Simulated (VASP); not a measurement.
# NaZnAsH4O6 (P-1) in VASP: electric field gradients with r2SCAN

Aim: the electric field gradients of NaZnAsH4O6 with r2SCAN.

Everything below comes from runs of VASP 6.6.1. Logs are shortened: lines on timing, memory, paths and dates and some standing lists are left out, and cuts for length are marked.

### Step 1. The cell of the first run

The typed cell holds 26 atoms: a = 6.006 Å, b = 6.222 Å, c = 8.068 Å, α = 84.63°, β = 83.36°, γ = 88.62°.

### Step 2. Electric field gradients, r2SCAN

Contents of POSCAR:

```
NaZnAsH4O6
1.0
    6.0056000000      0.0000000000      0.0000000000
    0.1503340000      6.2204560000      0.0000000000
    0.9332800000      0.7321470000      7.9799990000
Na Zn H As O
2 2 8 2 12
Direct
    0.0000000000      0.0000000000      0.0000000000
    0.5000000000      0.5000000000      0.0000000000
    0.6993250000      0.7681220000      0.3940780000
    0.3006750000      0.2318780000      0.6059220000
    0.8099370000      0.6475640000      0.8992730000
    0.1900630000      0.3524360000      0.1007270000
    0.7564400000      0.8299650000      0.7730890000
    0.2435600000      0.1700350000      0.2269110000
    0.9851290000      0.3988290000      0.8449030000
    0.0148710000      0.6011710000      0.1550970000
    0.8736350000      0.3549200000      0.0389450000
    0.1263650000      0.6450800000      0.9610550000
    0.1809940000      0.7394600000      0.6063960000
    0.8190060000      0.2605400000      0.3936040000
    0.3700840000      0.7429680000      0.4306750000
    0.6299160000      0.2570320000      0.5693250000
    0.9038700000      0.7533930000      0.5714580000
    0.0961300000      0.2466070000      0.4285420000
    0.2283110000      0.9421460000      0.7309010000
    0.7716890000      0.0578540000      0.2690990000
    0.2110380000      0.4964600000      0.7363070000
    0.7889620000      0.5035400000      0.2636930000
    0.7368130000      0.7910120000      0.8961630000
    0.2631870000      0.2089880000      0.1038370000
    0.8467360000      0.3480970000      0.9217710000
    0.1532640000      0.6519030000      0.0782290000
```

Contents of INCAR.step1:

```
SYSTEM = NaZnAsH4O6
PREC     = Accurate       ! precision mode
ENCUT    = 520            ! plane-wave cutoff, eV
ISMEAR   = -1             ! smearing method
SIGMA    = 0.02           ! smearing width, eV
LREAL    = Auto         
LASPH    = .True.         ! aspherical terms in the spheres
NELM     = 100            ! most SCF steps
NBANDS   = 83             ! bands
GGA      = PE             ! functional
ALGO     = Normal         ! electronic algorithm
EDIFF    = 1E-4           ! SCF threshold, eV
LWAVE    = .True.         ! write WAVECAR
LCHARG   = .False.        ! write CHGCAR
```

Contents of INCAR.step2:

```
SYSTEM = NaZnAsH4O6
PREC     = Accurate       ! precision mode
ENCUT    = 520            ! plane-wave cutoff, eV
EDIFF    = 1E-8           ! SCF threshold, eV
ISMEAR   = -1             ! smearing method
SIGMA    = 0.02           ! smearing width, eV
LREAL    = Auto         
LASPH    = .True.         ! aspherical terms in the spheres
NELM     = 100            ! most SCF steps
ALGO     = Normal         ! electronic algorithm
ISIF     = 2              ! what is computed and relaxed
LWAVE    = .False.        ! write WAVECAR
LCHARG   = .False.        ! write CHGCAR
METAGGA  = R2SCAN         ! meta-GGA
LMIXTAU  = .True.       
LEFG     = .True.       
NBANDS   = 83             ! bands
ISTART   = 1
```

Contents of KPOINTS:

```
Automatic mesh
0
Gamma
  4 4 3
  0 0 0
```

Potentials or basis: VASP PAW PBE potentials, release 64 (Na_pv, Zn, H, As, O).

Launch:

```sh
cat potpaw_PBE.64/Na_pv/POTCAR potpaw_PBE.64/Zn/POTCAR potpaw_PBE.64/H/POTCAR potpaw_PBE.64/As/POTCAR potpaw_PBE.64/O/POTCAR > POTCAR
cp INCAR.step1 INCAR
mpirun -np 1 vasp_std > vasp.out
cp INCAR.step2 INCAR
mpirun -np 1 vasp_std > vasp.out
```

OUTCAR:

```text
SYSTEM = NaZnAsH4O6
   PREC = Accurate
   ENCUT = 520
   EDIFF = 1E-8
   ISMEAR = -1
   LREAL = Auto
   LASPH = .True.
   NELM = 100
   ISIF = 2
   METAGGA = R2SCAN
   ISTART = 1

 ion  position               nearest neighbor table
   1  0.000  0.000  0.000-  23 2.35  24 2.35
   2  0.500  0.500  0.000-  25 2.31  26 2.31  23 2.36  24 2.36
   3  0.699  0.768  0.394-  15 1.97  17 1.99  20 2.01  22 2.06
   4  0.301  0.232  0.606-  16 1.97  18 1.99  19 2.01  21 2.06
   5  0.810  0.648  0.899-  23 0.98
   6  0.190  0.352  0.101-  24 0.98
   7  0.756  0.830  0.773-  23 0.99
   8  0.244  0.170  0.227-  24 0.99
   9  0.985  0.399  0.845-  25 1.02
  10  0.015  0.601  0.155-  26 1.02
  11  0.874  0.355  0.039-  25 0.98
  12  0.126  0.645  0.961-  26 0.98
  13  0.181  0.739  0.606-  15 1.71  17 1.72  19 1.73  21 1.78
  14  0.819  0.261  0.394-  16 1.71  18 1.72  20 1.73  22 1.78
  15  0.370  0.743  0.431-  13 1.71   3 1.97
  16  0.630  0.257  0.569-  14 1.71   4 1.97
  17  0.904  0.753  0.571-  13 1.72   3 1.99
  18  0.096  0.247  0.429-  14 1.72   4 1.99
  19  0.228  0.942  0.731-  13 1.73   4 2.01
  20  0.772  0.058  0.269-  14 1.73   3 2.01
  21  0.211  0.496  0.736-  13 1.78   4 2.06
  22  0.789  0.504  0.264-  14 1.78   3 2.06
  23  0.737  0.791  0.896-   5 0.98   7 0.99   1 2.35   2 2.36
  24  0.263  0.209  0.104-   6 0.98   8 0.99   1 2.35   2 2.36
  25  0.847  0.348  0.922-  11 0.98   9 1.02   2 2.31
  26  0.153  0.652  0.078-  12 0.98  10 1.02   2 2.31

  LATTYP: Found a triclinic cell.
 ALAT       =    14.1836440948
 B/A-ratio  =     0.9649552970
 C/A-ratio  =     1.3803781340
 COS(alpha) =     0.0016377639
 COS(beta)  =     0.6357137360
 COS(gamma) =     0.7689697385

  Lattice vectors:

 A1 = (  -0.6326120000,  11.7087650000,  -7.9799990000)
 A2 = (  -5.7049320000,  12.4409120000,   0.0000000000)
 A3 = (  10.2949740000,   4.7561620000, -15.9599980000)

Analysis of symmetry for initial positions (statically):
=====================================================================
 Subroutine PRICEL returns:
 Original cell was already a primitive cell.

 Routine SETGRP: Setting up the symmetry group for a
 triclinic supercell.

 Subroutine GETGRP returns: Found  2 space group operations
 (whereof  2 operations were pure point group operations)
 out of a pool of  2 trial point group operations.

The static configuration has the point symmetry S_2 .

Analysis of symmetry for dynamics (positions and initial velocities):
=====================================================================
 Subroutine PRICEL returns:
 Original cell was already a primitive cell.

 Routine SETGRP: Setting up the symmetry group for a
 triclinic supercell.

 Subroutine GETGRP returns: Found  2 space group operations
 (whereof  2 operations were pure point group operations)
 out of a pool of  2 trial point group operations.

The dynamic configuration has the point symmetry S_2 .

 Subroutine INISYM returns: Found  2 space group operations
 (whereof  2 operations are pure point group operations),
 and found     1 'primitive' translations

----------------------------------------------------------------------------------------

                                     Primitive cell

  volume of cell :     298.1134

  direct lattice vectors                    reciprocal lattice vectors
     6.005600000  0.000000000  0.000000000     0.166511256 -0.004024191 -0.019104680
     0.150334000  6.220456000  0.000000000     0.000000000  0.160759919 -0.014749362
     0.933280000  0.732147000  7.979999000     0.000000000  0.000000000  0.125313299

  length of vectors
[... 130 lines left out ...]
   EDIFF  = 0.1E-07   stopping-criterion for ELM
   LREAL  =      T    real-space projection
   EDIFFG = 0.1E-06   stopping-criterion for IOM
   NSW    =      0    number of steps for IOM
   IBRION =     -1    ionic relax: 0-MD 1-quasi-New 2-CG
   NFREE  =      0    steps in history (QN), initial steepest desc. (CG)
   ISIF   =      2    stress and relaxation
   ISYM   =      2    0-nonsym 1-usesym 2-fastsym
   POTIM  = 0.5000    time-step for ionic-motion
   TEBEG  =    0.0;   TEEND  =   0.0 temperature during run
   PSTRESS=    0.0 pullay stress
   NELECT =     128.0000    total number of electrons
   NUPDOWN=      -1.0000    fix difference up-down
   EMIN   =  10.00;   EMAX   =-10.00  energy-range for DOS
   EFERMI =   0.00;   METHOD = LEGACY
   ISMEAR =    -1;   SIGMA  =   0.02  broadening in eV -4-tet -1-fermi 0-gaus
   EFERMI_NEDOS =   21; number of points for ismear=-14 and -15
   IALGO  =     38    algorithm
   IMIX   =      4    mixing-type and parameters
     AMIX     =   0.40;   BMIX     =  1.00
     AMIX_MAG =   1.60;   BMIX_MAG =  1.00
  volume/ion in A,a.u.               =      11.47        77.38
  Fermi-wavevector in a.u.,A,eV,Ry     =   1.235049  2.333905 20.753607  1.525347
  Thomas-Fermi vector in A             =   2.369715
   LORBIT       =      0    0 simple, 1 ext, 2 COOP (PROOUT), +10 PAW based schemes
   METAGGA = R2SCAN    functional components
   LHFCALC =     F    Hartree Fock is set to
   AEXX    =    0.0000 exact exchange contribution
   IVDW    =     0    specifies the selected vdW correction
   LEPSILON=     F    determine dielectric tensor
   LRPA    =     F    only Hartree local field effects (RPA)
 non-spin polarized calculation
  energy-cutoff  :      520.00
  volume of cell :      298.11
 maximum number of plane-waves:      8047
 NGX is ok and might be reduce to    48
   NGX = 23   NGY = 23   NGZ = 29

 number of electron     128.0000006 magnetization

 Free energy of the ion-electron system (eV)
  ---------------------------------------------------
  ext. energy  EPLUGINS =         0.00000000
  ---------------------------------------------------
  free energy    TOTEN  =      -187.74985979 eV

  energy without entropy =     -187.74985979  energy(sigma->0) =     -187.74985979

 E-fermi :  -0.9051     XC(G=0):  -9.1881

 val. band max:       -1.3707749850   @ k =   0.5000   0.5000  -0.0000
 cond. band min:       2.1063167387   @ k =   0.0000   0.0000   0.0000
 fundamental gap:      3.4770917237
 Fermi energy:        -0.9050613882

 k-point     1 :       0.0000    0.0000    0.0000
  band No.  band energies     occupation
      1     -23.4848      2.00000
      2     -23.3622      2.00000
      3     -23.3373      2.00000
      4     -22.7494      2.00000
      5     -22.6311      2.00000
      6     -22.6059      2.00000
[... 1885 lines left out ...]
     75       7.9288      0.00000
     76       8.2803      0.00000

 [... further k-points ...]

 [bands above 76 left out]

------------------------ aborting loop because EDIFF is reached ----------------------------------------

  FORCE on cell =-STRESS in cart. coord.  units (eV):
  Direction    XX          YY          ZZ          XY          YZ          ZX
  --------------------------------------------------------------------------------------
  -------------------------------------------------------------------------------------
  Total       -8.6489633     -8.5670319     -9.0618823      0.1482783     -0.1655794      0.5792631
  in kB      -46.4828956    -46.0425645    -48.7020832      0.7969054     -0.8898881      3.1131851
  external PRESSURE =     -47.0758478 kB  Pullay stress =       0.0000000 kB

 VOLUME and BASIS-vectors are now :
 -----------------------------------------------------------------------------
  energy-cutoff  :      520.00
  volume of cell :      298.11
      direct lattice vectors                 reciprocal lattice vectors
     6.005600000  0.000000000  0.000000000     0.166511256 -0.004024191 -0.019104680
     0.150334000  6.220456000  0.000000000     0.000000000  0.160759919 -0.014749362
     0.933280000  0.732147000  7.979999000     0.000000000  0.000000000  0.125313299

 POSITION                                       TOTAL-FORCE (eV/Angst)
 -----------------------------------------------------------------------------------
      0.00000      0.00000      0.00000        -0.000000     -0.000000      0.000000
      3.07797      3.11023      0.00000         0.000000     -0.000000      0.000000
      4.68313      5.06659      3.14474        -0.019822     -0.020645     -0.019268
      2.40609      1.88601      4.83526         0.019822      0.020645      0.019268
      5.80078      4.68654      7.17620        -0.222057      0.388469     -0.099914
      1.28843      2.26606      0.80380         0.222057     -0.388469      0.099914
[... 18 lines left out ...]
      5.99776      2.84019      7.35573         0.337160      0.121173      0.181339
      1.09146      4.11241      0.62427        -0.337160     -0.121173     -0.181339
 -----------------------------------------------------------------------------------
    total drift:                                0.000000      0.000000      0.000000

  FREE ENERGIE OF THE ION-ELECTRON SYSTEM (eV)
  ---------------------------------------------------
  free  energy   TOTEN  =      -187.7498597941 eV

  energy  without entropy=     -187.7498597941  energy(sigma->0) =     -187.74985979

 Electric field gradients (V/A^2)
---------------------------------------------------------------------
 ion       V_xx      V_yy      V_zz      V_xy      V_xz      V_yz
---------------------------------------------------------------------
   1      -3.520     0.047     3.473    -3.322    -4.936    -5.403
   2      -5.831    -5.233    11.065     1.330    12.547     2.945
   3     -33.603   -15.147    48.750    -7.811    -8.834    10.072
   4     -33.603   -15.147    48.750    -7.811    -8.834    10.072
   5      -8.142    24.216   -16.073   -21.415     0.458    -3.123
   6      -8.142    24.216   -16.073   -21.415     0.458    -3.123
[... 18 lines left out ...]
  25     -17.127  -109.535   126.662    33.259   -19.213    -1.136
  26     -17.127  -109.535   126.662    33.259   -19.213    -1.136
---------------------------------------------------------------------

 Electric field gradients after diagonalization (V/A^2)
 (convention: |V_zz| > |V_xx| > |V_yy|)
----------------------------------------------------------------------
 ion       V_xx      V_yy      V_zz     asymmetry (V_yy - V_xx)/ V_zz
----------------------------------------------------------------------
   1       7.894     1.538    -9.432       0.674
   2     -12.516    -5.671    18.187       0.376
   3     -36.760   -14.705    51.465       0.429
   4     -36.760   -14.705    51.465       0.429
   5     -19.135   -15.917    35.052       0.092
   6     -19.135   -15.917    35.052       0.092
[... 18 lines left out ...]
  25    -120.356    -8.958   129.313       0.861
  26    -120.356    -8.958   129.313       0.861
----------------------------------------------------------------------

           NMR quadrupolar parameters

 Cq : quadrupolar parameter    Cq=e*Q*V_zz/h
 eta: asymmetry parameters     (V_yy - V_xx)/ V_zz
 Q  : nuclear electric quadrupole moment in mb (millibarn)
----------------------------------------------------------------------
 ion       Cq(MHz)       eta       Q (mb)
----------------------------------------------------------------------
   1      -0.023       0.674       1.000
   2       0.044       0.376       1.000
   3       0.124       0.429       1.000
   4       0.124       0.429       1.000
   5       0.085       0.092       1.000
   6       0.085       0.092       1.000
[... 18 lines left out ...]
  25       0.313       0.861       1.000
  26       0.313       0.861       1.000
----------------------------------------------------------------------
```

Wall time 30 min (1 thread of Intel Xeon 6975P-C (Granite Rapids), shared host); peak memory 0.66 GiB.

Results:

```yaml
Free_energy: -187.7499 eV
Pressure: -4.7 GPa
Largest_force: 0.769 eV/Å
Band_gap_on_the_k_mesh: 3.48 eV (least direct gap 3.53 eV)
Largest_electric_field_gradient_by_atom: Na -9.4, +18.2; Zn +51.5; H +35.1, +32.4, +23.1, +36.8 (each value once); As +44.1; O +149.9, +154.0, +137.2, +123.9, -136.7, +129.3 (each value once) V/Å²
```

Forces on the atoms (eV/Å):
```
Na   0.000  0.000  0.000
Na   0.000  0.000  0.000
Zn  -0.020 -0.021 -0.019
Zn   0.020  0.021  0.019
H   -0.222  0.388 -0.100
H    0.222 -0.388  0.100
H   -0.075  0.027  0.412
H    0.075 -0.027 -0.412
H   -0.217 -0.097  0.223
H    0.217  0.097 -0.223
H   -0.103  0.006 -0.370
H    0.103 -0.006  0.370
As   0.133 -0.006  0.094
As  -0.133  0.006 -0.094
O   -0.263  0.071  0.719
O    0.263 -0.071 -0.719
O    0.518 -0.041 -0.106
O   -0.518  0.041  0.106
O   -0.190 -0.298 -0.520
O    0.190  0.298  0.520
O   -0.067  0.438 -0.481
O    0.067 -0.438  0.481
O    0.225 -0.398 -0.413
O   -0.225  0.398  0.413
O    0.337  0.121  0.181
O   -0.337 -0.121 -0.181
```

Stress tensor (GPa, compression positive):
```
-4.65  0.08  0.31
 0.08 -4.60 -0.09
 0.31 -0.09 -4.87
```

Electric field gradients, principal values (V/Å²):
```
 atom    least    middle  greatest (by size)
 1 Na    1.538     7.894              -9.432
 2 Na   -5.671   -12.516              18.187
 3 Zn  -14.705   -36.760              51.465
 4 Zn  -14.705   -36.760              51.465
  5 H  -15.917   -19.135              35.052
  6 H  -15.917   -19.135              35.052
  7 H  -14.773   -17.596              32.369
  8 H  -14.773   -17.596              32.369
  9 H  -10.521   -12.570              23.091
 10 H  -10.521   -12.570              23.091
 11 H  -16.951   -19.870              36.821
 12 H  -16.951   -19.870              36.821
13 As   -5.479   -38.668              44.147
14 As   -5.479   -38.668              44.147
 15 O  -53.110   -96.834             149.945
 16 O  -53.110   -96.834             149.945
 17 O  -56.576   -97.385             153.962
 18 O  -56.576   -97.385             153.962
 19 O  -34.189  -103.029             137.218
 20 O  -34.189  -103.029             137.218
 21 O  -32.876   -91.053             123.928
 22 O  -32.876   -91.053             123.928
 23 O   12.118   124.539            -136.657
 24 O   12.118   124.539            -136.657
 25 O   -8.958  -120.356             129.313
 26 O   -8.958  -120.356             129.313
```

Caveat: the cell stands under tension; without QUAD_EFG the Cq values of the log hold for a quadrupole moment of 1 mb, not for the nuclei; the PAW data sets were made with another functional, which shifts forces and pressure a little.
